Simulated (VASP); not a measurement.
# YHg2 (P6/mmm) in VASP: notebook

The runs below take YHg2 through electric field gradients, with PBEsol.

Everything below comes from runs of VASP 6.6.1. Logs are shortened: lines on timing, memory, paths and dates and some standing lists are left out, and cuts for length are marked.

### 1 The cell of the first run

It takes space group P6/mmm (No. 191, hexagonal). The conventional cell has a = 4.755 Å, b = 4.755 Å, c = 3.524 Å, α = 90.00°, β = 90.00°, γ = 120.00°. Y (site symmetry 6/mmm) has 12 Hg at 3.26 Å and 2 Y at 3.52 Å within 4.3 Å. Within 3.6 Å of Hg (site symmetry -6m2) lie 5 Hg at 2.75 to 3.52 Å and 6 Y at 3.26 Å.

### 2 Electric field gradients, PBEsol (23.00 Å³/atom)

File INCAR:

```
SYSTEM = YHg2
PREC = Accurate ; ENCUT = 520
EDIFF = 1E-8 ; ISMEAR = -1
SIGMA = 0.03 ; LREAL = .FALSE.
LASPH = .TRUE. ; NELM = 60
ALGO = Normal ; ISIF = 2
LWAVE = .FALSE. ; LCHARG = .FALSE.
GGA = PS ; LEFG = .TRUE.
NBANDS = 24
```

File KPOINTS:

```
Automatic mesh
0
G
  10 10 12
  0 0 0
```

File POSCAR:

```
YHg2
1.0
    4.7550445668      0.0000000000      0.0000000000
   -2.3775222834      4.1179893910      0.0000000000
    0.0000000000      0.0000000000      3.5241738247
Y Hg
1 2
Direct
    0.0000000000      0.0000000000      0.0000000000
    0.3333333333      0.6666666667      0.5000000000
    0.6666666667      0.3333333333      0.5000000000
```

Potentials or basis: VASP PAW PBE potentials, release 64 (Y_sv, Hg).

Launch:

```
$ cat potpaw_PBE.64/Y_sv/POTCAR potpaw_PBE.64/Hg/POTCAR > POTCAR
$ mpirun -np 1 vasp_std > vasp.out
```

OUTCAR:

```text
SYSTEM = YHg2
   PREC = Accurate
   ENCUT = 520
   EDIFF = 1E-8
   ISMEAR = -1
   LREAL = .FALSE.
   LASPH = .TRUE.
   NELM = 60
   ISIF = 2
   GGA = PS

 ion  position               nearest neighbor table
   1  0.000  0.000  0.000-   2 3.26   3 3.26   2 3.26   3 3.26   3 3.26   3 3.26   2 3.26   2 3.26
                             3 3.26   3 3.26   2 3.26   2 3.26
   2  0.333  0.667  0.500-   3 2.75   3 2.75   3 2.75   1 3.26   1 3.26   1 3.26   1 3.26   1 3.26
                             1 3.26
   3  0.667  0.333  0.500-   2 2.75   2 2.75   2 2.75   1 3.26   1 3.26   1 3.26   1 3.26   1 3.26
                             1 3.26

  LATTYP: Found a hexagonal cell.
 ALAT       =     4.7550445668
 C/A-ratio  =     0.7411442259

  Lattice vectors:

 A1 = (   4.7550445668,   0.0000000000,   0.0000000000)
 A2 = (  -2.3775222834,   4.1179893910,   0.0000000000)
 A3 = (   0.0000000000,   0.0000000000,   3.5241738247)

Analysis of symmetry for initial positions (statically):
=====================================================================
 Subroutine PRICEL returns:
 Original cell was already a primitive cell.

 Routine SETGRP: Setting up the symmetry group for a
 hexagonal supercell.

 Subroutine GETGRP returns: Found 24 space group operations
 (whereof 24 operations were pure point group operations)
 out of a pool of 24 trial point group operations.

The static configuration has the point symmetry D_6h.

Analysis of symmetry for dynamics (positions and initial velocities):
=====================================================================
 Subroutine PRICEL returns:
 Original cell was already a primitive cell.

 Routine SETGRP: Setting up the symmetry group for a
 hexagonal supercell.

 Subroutine GETGRP returns: Found 24 space group operations
 (whereof 24 operations were pure point group operations)
 out of a pool of 24 trial point group operations.

The dynamic configuration has the point symmetry D_6h.

 Subroutine INISYM returns: Found 24 space group operations
 (whereof 24 operations are pure point group operations),
 and found     1 'primitive' translations

----------------------------------------------------------------------------------------

                                     Primitive cell

  volume of cell :      69.0076

  direct lattice vectors                    reciprocal lattice vectors
     4.755044567  0.000000000  0.000000000     0.210302971  0.121418477  0.000000000
    -2.377522283  4.117989391  0.000000000     0.000000000  0.242836954  0.000000000
     0.000000000  0.000000000  3.524173825     0.000000000  0.000000000  0.283754448

  length of vectors
     4.755044567  4.755044567  3.524173825     0.242836954  0.242836954  0.283754448

  position of ions in fractional coordinates (direct lattice)
     0.000000000  0.000000000  0.000000000
     0.333333333  0.666666667  0.500000000
     0.666666667  0.333333333  0.500000000

  ion indices of the primitive-cell ions
   primitive index   ion index
                 1           1
                 2           2
                 3           3

----------------------------------------------------------------------------------------

 KPOINTS: Automatic mesh

Automatic generation of k-mesh.
 Grid dimensions read from file:
 generate k-points for:   10   10   12

 Generating k-lattice:

  Cartesian coordinates                     Fractional coordinates (reciprocal lattice)
     0.021030297  0.012141848  0.000000000     0.100000000  0.000000000  0.000000000
     0.000000000  0.024283695  0.000000000     0.000000000  0.100000000  0.000000000
     0.000000000  0.000000000  0.023646204     0.000000000  0.000000000  0.083333333

  Length of vectors
     0.024283695  0.024283695  0.023646204

  Shift w.r.t. Gamma in fractional coordinates (k-lattice)
     0.000000000  0.000000000  0.000000000

 Subroutine IBZKPT returns following result:
 ===========================================

 Found     98 irreducible k-points:

 Following reciprocal coordinates:
            Coordinates               Weight
  0.000000  0.000000  0.000000      1.000000
  0.100000  0.000000  0.000000      6.000000
  0.200000  0.000000  0.000000      6.000000
  0.300000 -0.000000  0.000000      6.000000
  0.400000  0.000000  0.000000      6.000000
  0.500000  0.000000  0.000000      3.000000
[... 16 lines left out ...]
  0.300000  0.100000  0.083333     24.000000
  0.400000  0.100000  0.083333     24.000000
 [... further k-points ...]
   k-points           NKPTS =     98   k-points in BZ     NKDIM =     98   number of bands    NBANDS=     24
   number of dos      NEDOS =    301   number of ions     NIONS =      3
   total plane-waves  NPLWV =  36288
   dimension x,y,z NGX =    36 NGY =   36 NGZ =   28
   dimension x,y,z NGXF=    72 NGYF=   72 NGZF=   56
   ions per type =               1   2
   NGX,Y,Z   is equivalent  to a cutoff of  12.59, 12.59, 13.21 a.u.
   NGXF,Y,Z  is equivalent  to a cutoff of  25.17, 25.17, 26.42 a.u.
 SYSTEM =  YHg2
   PREC   = accura    normal or accurate (medium, high low for compatibility)
   ISTART =      0    job   : 0-new  1-cont  2-samecut
   ICHARG =      2    charge: 1-file 2-atom 10-const
   ISPIN  =      1    spin polarized calculation?
   LNONCOLLINEAR =      F non collinear calculations
   LSORBIT =      F    spin-orbit coupling
   LASPH  =      T    aspherical Exc in radial PAW
   ENCUT  =  520.0 eV  38.22 Ry    6.18 a.u.   8.84  8.84  6.55*2*pi/ulx,y,z
   NELM   =     60;   NELMIN=  2; NELMDL= -5     # of ELM steps
   EDIFF  = 0.1E-07   stopping-criterion for ELM
   LREAL  =      F    real-space projection
   EDIFFG = 0.1E-06   stopping-criterion for IOM
   NSW    =      0    number of steps for IOM
   IBRION =     -1    ionic relax: 0-MD 1-quasi-New 2-CG
   NFREE  =      0    steps in history (QN), initial steepest desc. (CG)
   ISIF   =      2    stress and relaxation
   ISYM   =      2    0-nonsym 1-usesym 2-fastsym
   POTIM  = 0.5000    time-step for ionic-motion
   TEBEG  =    0.0;   TEEND  =   0.0 temperature during run
   PSTRESS=    0.0 pullay stress
   NELECT =      35.0000    total number of electrons
   NUPDOWN=      -1.0000    fix difference up-down
   EMIN   =  10.00;   EMAX   =-10.00  energy-range for DOS
   EFERMI =   0.00;   METHOD = LEGACY
   ISMEAR =    -1;   SIGMA  =   0.03  broadening in eV -4-tet -1-fermi 0-gaus
   EFERMI_NEDOS =   21; number of points for ismear=-14 and -15
   IALGO  =     38    algorithm
   IMIX   =      4    mixing-type and parameters
     AMIX     =   0.40;   BMIX     =  1.00
     AMIX_MAG =   1.60;   BMIX_MAG =  1.00
  volume/ion in A,a.u.               =      23.00       155.23
  Fermi-wavevector in a.u.,A,eV,Ry     =   1.305565  2.467160 23.191127  1.704500
  Thomas-Fermi vector in A             =   2.436425
   LORBIT       =      0    0 simple, 1 ext, 2 COOP (PROOUT), +10 PAW based schemes
   GGA     = PS    functional components
   LHFCALC =     F    Hartree Fock is set to
   AEXX    =    0.0000 exact exchange contribution
   IVDW    =     0    specifies the selected vdW correction
   LEPSILON=     F    determine dielectric tensor
   LRPA    =     F    only Hartree local field effects (RPA)
 non-spin polarized calculation
  energy-cutoff  :      520.00
  volume of cell :       69.01
 maximum number of plane-waves:      1882
 NGX is ok and might be reduce to    36
   NGX = 17   NGY = 17   NGZ = 13

 number of electron      35.0000006 magnetization

 Free energy of the ion-electron system (eV)
  ---------------------------------------------------
  ext. energy  EPLUGINS =         0.00000000
  ---------------------------------------------------
  free energy    TOTEN  =        -9.54254485 eV

  energy without entropy =       -9.53696717  energy(sigma->0) =       -9.53975601

 E-fermi :   4.0534     XC(G=0): -11.1444

 val. band max:        4.0504472963   @ k =   0.4000   0.1000   0.3333
 cond. band min:       4.0713607521   @ k =   0.3000   0.3000   0.3333
 fundamental gap:      0.0209134558
 Fermi energy:         4.0533645471

 k-point     1 :       0.0000    0.0000    0.0000
  band No.  band energies     occupation
      1     -39.0879      2.00000
      2     -19.0991      2.00000
      3     -19.0991      2.00000
      4     -18.9215      2.00000
      5      -5.3401      2.00000
      6      -4.1164      2.00000
[... 16 lines left out ...]
     23       8.8871      0.00000
     24       8.8871      0.00000
[... 598 lines left out ...]
      2     -19.1272      2.00000
      3     -19.1028      2.00000
      4     -18.9474      2.00000
      5      -4.7283      2.00000
      6      -4.3862      2.00000
[... 16 lines left out ...]
     23       9.3180      0.00000
     24      11.8456      0.00000

 [... further k-points ...]
[... 5 lines left out ...]
  --------------------------------------------------------------------------------------
  -------------------------------------------------------------------------------------
  Total        1.3061424      1.3061424     -0.4490799      0.0000000      0.0000000     -0.0000000
  in kB       30.3252205     30.3252205    -10.4264654      0.0000000      0.0000000     -0.0000000
  external PRESSURE =      16.7413252 kB  Pullay stress =       0.0000000 kB

 VOLUME and BASIS-vectors are now :
 -----------------------------------------------------------------------------
  energy-cutoff  :      520.00
  volume of cell :       69.01
      direct lattice vectors                 reciprocal lattice vectors
     4.755044567  0.000000000  0.000000000     0.210302971  0.121418477  0.000000000
    -2.377522283  4.117989391  0.000000000     0.000000000  0.242836954  0.000000000
     0.000000000  0.000000000  3.524173825     0.000000000  0.000000000  0.283754448

 POSITION                                       TOTAL-FORCE (eV/Angst)
 -----------------------------------------------------------------------------------
      0.00000      0.00000      0.00000         0.000000      0.000000      0.000000
     -0.00000      2.74533      1.76209        -0.000000      0.000000      0.000000
      2.37752      1.37266      1.76209         0.000000      0.000000      0.000000
 -----------------------------------------------------------------------------------
    total drift:                                0.000000      0.000000     -0.000000

  FREE ENERGIE OF THE ION-ELECTRON SYSTEM (eV)
  ---------------------------------------------------
  free  energy   TOTEN  =        -9.5425448452 eV

  energy  without entropy=       -9.5369671726  energy(sigma->0) =       -9.53975601

 Electric field gradients (V/A^2)
---------------------------------------------------------------------
 ion       V_xx      V_yy      V_zz      V_xy      V_xz      V_yz
---------------------------------------------------------------------
   1       7.343     7.343   -14.685     0.000    -0.000     0.000
   2    -182.914  -182.915   365.828    -0.001     0.000    -0.000
   3    -182.914  -182.915   365.828    -0.001     0.000     0.000
---------------------------------------------------------------------

 Electric field gradients after diagonalization (V/A^2)
 (convention: |V_zz| > |V_xx| > |V_yy|)
----------------------------------------------------------------------
 ion       V_xx      V_yy      V_zz     asymmetry (V_yy - V_xx)/ V_zz
----------------------------------------------------------------------
   1       7.343     7.342   -14.685       0.000
   2    -182.915  -182.913   365.828       0.000
   3    -182.915  -182.913   365.828       0.000
----------------------------------------------------------------------

           NMR quadrupolar parameters

 Cq : quadrupolar parameter    Cq=e*Q*V_zz/h
 eta: asymmetry parameters     (V_yy - V_xx)/ V_zz
 Q  : nuclear electric quadrupole moment in mb (millibarn)
----------------------------------------------------------------------
 ion       Cq(MHz)       eta       Q (mb)
----------------------------------------------------------------------
   1      -0.036       0.000       1.000
   2       0.885       0.000       1.000
   3       0.885       0.000       1.000
----------------------------------------------------------------------
```

Run time: 1.7 min. Hardware: 1 thread of AMD EPYC 9R45 (Zen 5), shared host; peak memory 0.28 GiB.

What came out:

| Item | Value |
| --- | --- |
| Free energy | -9.5425 eV |
| Pressure | 1.7 GPa |
| Band gap on the k mesh | zero (an odd number of electrons rules out a gap without spin polarisation) |
| Largest electric field gradient by atom | Y -14.7; Hg +365.8 V/Å² |

Levels at points of the mesh, in eV from the Fermi level:
```tsv
k point	band 13	band 14	band 15	band 16	band 17	band 18	band 19	band 20	band 21	band 22
(0.00, 0.00, 0.00)	-7.24	-6.81	-6.81	-0.86	-0.86	-0.08	0.75	3.29	3.29	4.55
(0.50, 0.00, 0.00)	-6.64	-6.54	-5.89	-5.37	-0.57	-0.34	1.73	2.13	2.15	3.39
(0.00, 0.00, 0.50)	-6.95	-6.33	-5.32	-3.67	1.14	1.14	2.33	2.33	3.07	3.26
(0.50, 0.00, 0.50)	-6.46	-6.26	-4.68	-3.24	-1.45	-0.88	-0.81	2.81	3.01	3.91
```

Electric field gradients, principal values (V/Å²):
```
atom     least    middle  greatest (by size)
 1 Y     7.342     7.343             -14.685
2 Hg  -182.913  -182.915             365.828
3 Hg  -182.913  -182.915             365.828
```

Caveat: without QUAD_EFG the Cq values of the log hold for a quadrupole moment of 1 mb, not for the nuclei; the PAW data sets were made with another functional, which shifts forces and pressure a little; spin-orbit coupling is left out, which moves the levels of the heavy elements.

(Part 1 of 3 ends here.)

The gap in the log of VASP goes by the Fermi energy; the results here count the filled bands.